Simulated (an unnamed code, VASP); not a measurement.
# Cross-check of Cd3P2 (P4_2/nmc) between VASP and the unnamed code, part 2 of 2

Aim: how closely do two programs agree when they are given the same cell, functional and k mesh? Of the first pair: The structure shown is the start of the unnamed-code relaxation below; VASP solves that cell, so the two are compared at the walk's first step.

VASP 6.6.1 and the unnamed code.

So far. Step 3 (VASP: single point, PBEsol, start cell, pair 1): The run ends at a pressure of -2.08 GPa, with forces up to 0.035 eV/Å.

## Step 4: Side by side

Known differences besides the potentials themselves: the data sets hold 560 valence electrons in the unnamed code (on its PAW soft_1 files) and 368 in VASP; the cutoff is 420 eV in the unnamed code and 400 eV in VASP (PREC = Accurate, projectors in real space); the unnamed code makes its cores anew for this functional, VASP keeps those of its PBE data sets. Total energies have different zeros and are not compared.

The largest component of a force difference here is 10 meV/Å.

## Step 5: unnamed code: relaxation, PBEsol

This run makes the geometry at which the two programs are then compared. The cell compared in this pair holds 925.24 Å³, against 956.91 Å³ for the pair before.

The structure compared here is the end of the unnamed-code relaxation.

This is the run of step 2 again, met here at its other cell.

## Step 6: VASP: single point, PBEsol, relaxed cell, pair 2

The same cell, functional, mesh and smearing now go to VASP, with its own data sets.

INCAR

```
SYSTEM = Cd3P2
PREC = Accurate
ENCUT = 500
EDIFF = 1E-06
NELM = 120
ISMEAR = -1
SIGMA = 0.05
LREAL = Auto
ALGO = Normal
GGA = PS
NBANDS = 216
LORBIT = 11
LWAVE = .FALSE.
LCHARG = .FALSE.
ISIF = 2
LASPH = .TRUE.
GGA_COMPAT = .FALSE.
KPAR = 4
```

POSCAR

```
Cd3P2
1.0
    8.7027205826      0.0000000000      0.0000000000
    0.0000000000      8.7027205826      0.0000000000
    0.0000000000      0.0000000000     12.2163708892
Cd P
24 16
Direct
    0.7135926912      0.0000000000      0.8817074648
    0.5000000000      0.2135926912      0.3817074648
    0.5000000000      0.7864073088      0.3817074648
    0.2135926912      0.5000000000      0.6182925352
    0.7864073088      0.5000000000      0.6182925352
    0.2864073088      0.0000000000      0.8817074648
    0.0000000000      0.7135926912      0.1182925352
    0.0000000000      0.2864073088      0.1182925352
    0.7562216002      0.0000000000      0.1478133844
    0.2437783998      0.0000000000      0.1478133844
    0.0000000000      0.7562216002      0.8521866156
    0.5000000000      0.7437783998      0.6478133844
    0.5000000000      0.2562216002      0.6478133844
    0.7437783998      0.5000000000      0.3521866156
    0.2562216002      0.5000000000      0.3521866156
    0.0000000000      0.2437783998      0.8521866156
    0.5000000000      0.2833725131      0.1025998641
    0.5000000000      0.7166274869      0.1025998641
    0.2833725131      0.5000000000      0.8974001359
    0.7833725131      0.0000000000      0.6025998641
    0.2166274869      0.0000000000      0.6025998641
    0.0000000000      0.7833725131      0.3974001359
    0.0000000000      0.2166274869      0.3974001359
    0.7166274869      0.5000000000      0.8974001359
    0.0000000000      0.5000000000      0.2588713411
    0.0000000000      0.5000000000      0.7588713411
    0.5000000000      0.0000000000      0.2411286589
    0.5000000000      0.0000000000      0.7411286589
    0.0000000000      0.0000000000      0.2565485273
    0.5000000000      0.5000000000      0.7565485273
    0.5000000000      0.5000000000      0.2434514727
    0.0000000000      0.0000000000      0.7434514727
    0.2568119738      0.7431880262      0.5000000000
    0.7568119738      0.7568119738      0.0000000000
    0.2431880262      0.2431880262      0.0000000000
    0.7431880262      0.2568119738      0.5000000000
    0.2431880262      0.7568119738      0.0000000000
    0.7431880262      0.7431880262      0.5000000000
    0.2568119738      0.2568119738      0.5000000000
    0.7568119738      0.2431880262      0.0000000000
```

KPOINTS

```
Automatic mesh
0
Gamma
5 5 3
0 0 0
```

The projector-augmented-wave data sets are Cd and P (PBE family, release 64).

The run is started by

```sh
$ mpirun -np 4 vasp_std
```

Numbers of over 12 decimals in the logs are rounded to 6 here.

The log of the run:

```text
[banner, memory and clock lines left out]
running    4 mpi-ranks, on    1 nodes
[...]
[... a notice as in an earlier step ...]

 LDA part: xc-table for (Slater+PW92), standard interpolation
 POSCAR, INCAR and KPOINTS ok, starting setup
[...]
entering main loop
       N       E                     dE             d eps       ncg     rms          rms(c)
DAV:   1     0.266471814442E+04    0.26647E+04   -0.17687E+05  5224   0.156E+03
DAV:   2     0.336743155738E+02   -0.26310E+04   -0.25443E+04  5456   0.404E+02
DAV:   3    -0.129985929981E+03   -0.16366E+03   -0.16161E+03  5880   0.982E+01
DAV:   4    -0.133018668925E+03   -0.30327E+01   -0.30167E+01  5728   0.108E+01
[...]
DAV:  13    -0.122088691419E+03   -0.12098E-04   -0.71837E-05  5600   0.207E-02    0.290E-02
DAV:  14    -0.122088695420E+03   -0.40012E-05   -0.55111E-06  4280   0.546E-03    0.189E-02
DAV:  15    -0.122088696071E+03   -0.65071E-06   -0.66265E-07  3456   0.199E-03
   1 F= -.12208870E+03 E0= -.12208597E+03  d E =-.544839E-02
```

OUTCAR, selected parts (step 6):

```text
  Total        2.1076112      2.1076112      2.1764868      0.0000000      0.0000000     -0.0000000
  in kB        3.6496297      3.6496297      3.7688976      0.0000000      0.0000000     -0.0000000
  external PRESSURE =       3.6893856 kB  Pullay stress =       0.0000000 kB

 POSITION                                       TOTAL-FORCE (eV/Angst)
 -----------------------------------------------------------------------------------
      6.21020      0.00000     10.77127         0.007569     -0.000000     -0.008323
      4.35136      1.85884      4.66308         0.000000      0.007569     -0.008323
      4.35136      6.84388      4.66308         0.000000     -0.007569     -0.008323
      1.85884      4.35136      7.55329         0.007569     -0.000000      0.008323
      6.84388      4.35136      7.55329        -0.007569     -0.000000      0.008323
      2.49252      0.00000     10.77127        -0.007569     -0.000000     -0.008323
      0.00000      6.21020      1.44511         0.000000      0.007569      0.008323
      0.00000      2.49252      1.44511         0.000000     -0.007569      0.008323
      6.58119      0.00000      1.80574         0.002194     -0.000000     -0.007554
      2.12154      0.00000      1.80574        -0.002194     -0.000000     -0.007554
      0.00000      6.58119     10.41063         0.000000      0.002194      0.007554
      4.35136      6.47290      7.91393         0.000000     -0.002194     -0.007554
      4.35136      2.22982      7.91393         0.000000      0.002194     -0.007554
      6.47290      4.35136      4.30244        -0.002194     -0.000000      0.007554
[...]
-----------------------------------------------------------------------------------
    total drift:                                0.000000      0.000000     -0.000000

  FREE ENERGIE OF THE ION-ELECTRON SYSTEM (eV)
  ---------------------------------------------------
  free  energy   TOTEN  =      -122.0886960708 eV

  energy  without entropy=     -122.0832476835  energy(sigma->0) =     -122.08597188

[... 2 further parts left out ...]
[key lines of the parts left out:]
E-fermi :   2.8617
```

The run ends at a pressure of 0.37 GPa, with forces up to 0.011 eV/Å.

## Step 7: Side by side

What differs besides the data sets and the points named for the pairs above, as far as they apply: the data sets hold 560 valence electrons in the unnamed code (on its PAW soft_1 files) and 368 in VASP; the cutoff is 420 eV in the unnamed code and 500 eV in VASP (PREC = Accurate, projectors in real space); the unnamed code's pressure holds a Pulay correction, VASP's none. Total energies have different zeros and are not compared.

Both answers:

| quantity | unnamed code | VASP | difference |
| --- | --- | --- | --- |
| pressure (GPa) | 0.00 | 0.37 | -0.37 |

The largest component of a force difference here is 11 meV/Å.

## Step 8: Results

```json
{"r.m.s. force difference (single point, PBEsol, start cell, pair 1)": "3.7 meV/Å", "difference in pressure (single point, PBEsol, relaxed cell, pair 2)": "-0.37 GPa"}
```

In words: The difference in pressure is -0.37 GPa (single point, PBEsol, relaxed cell, pair 2), within the 1 GPa picked in this series as the mark of a large difference. The data sets hold unlike numbers of valence electrons (560 in the unnamed code and 368 in VASP), so part of the differences may come from the potentials. Such differences can come from data sets, numerical settings and the points named under the comparisons, not from the functional's error against experiment.

[Lines on the potential files, build, host, timing and source positions are cut from VASP's logs without a mark.]

[Logs are printed without paths, hosts, clocks, repeated set-up lines and the standing remarks that a program may print on its own settings, such as how far it seeks lower states.]

[Hosts, paths, dates, database ids (printed as entryN), source tags and the programs' standing remarks are cut or masked in the printed files.]

[VASP runs that did not converge can be left out without a line of their own.]
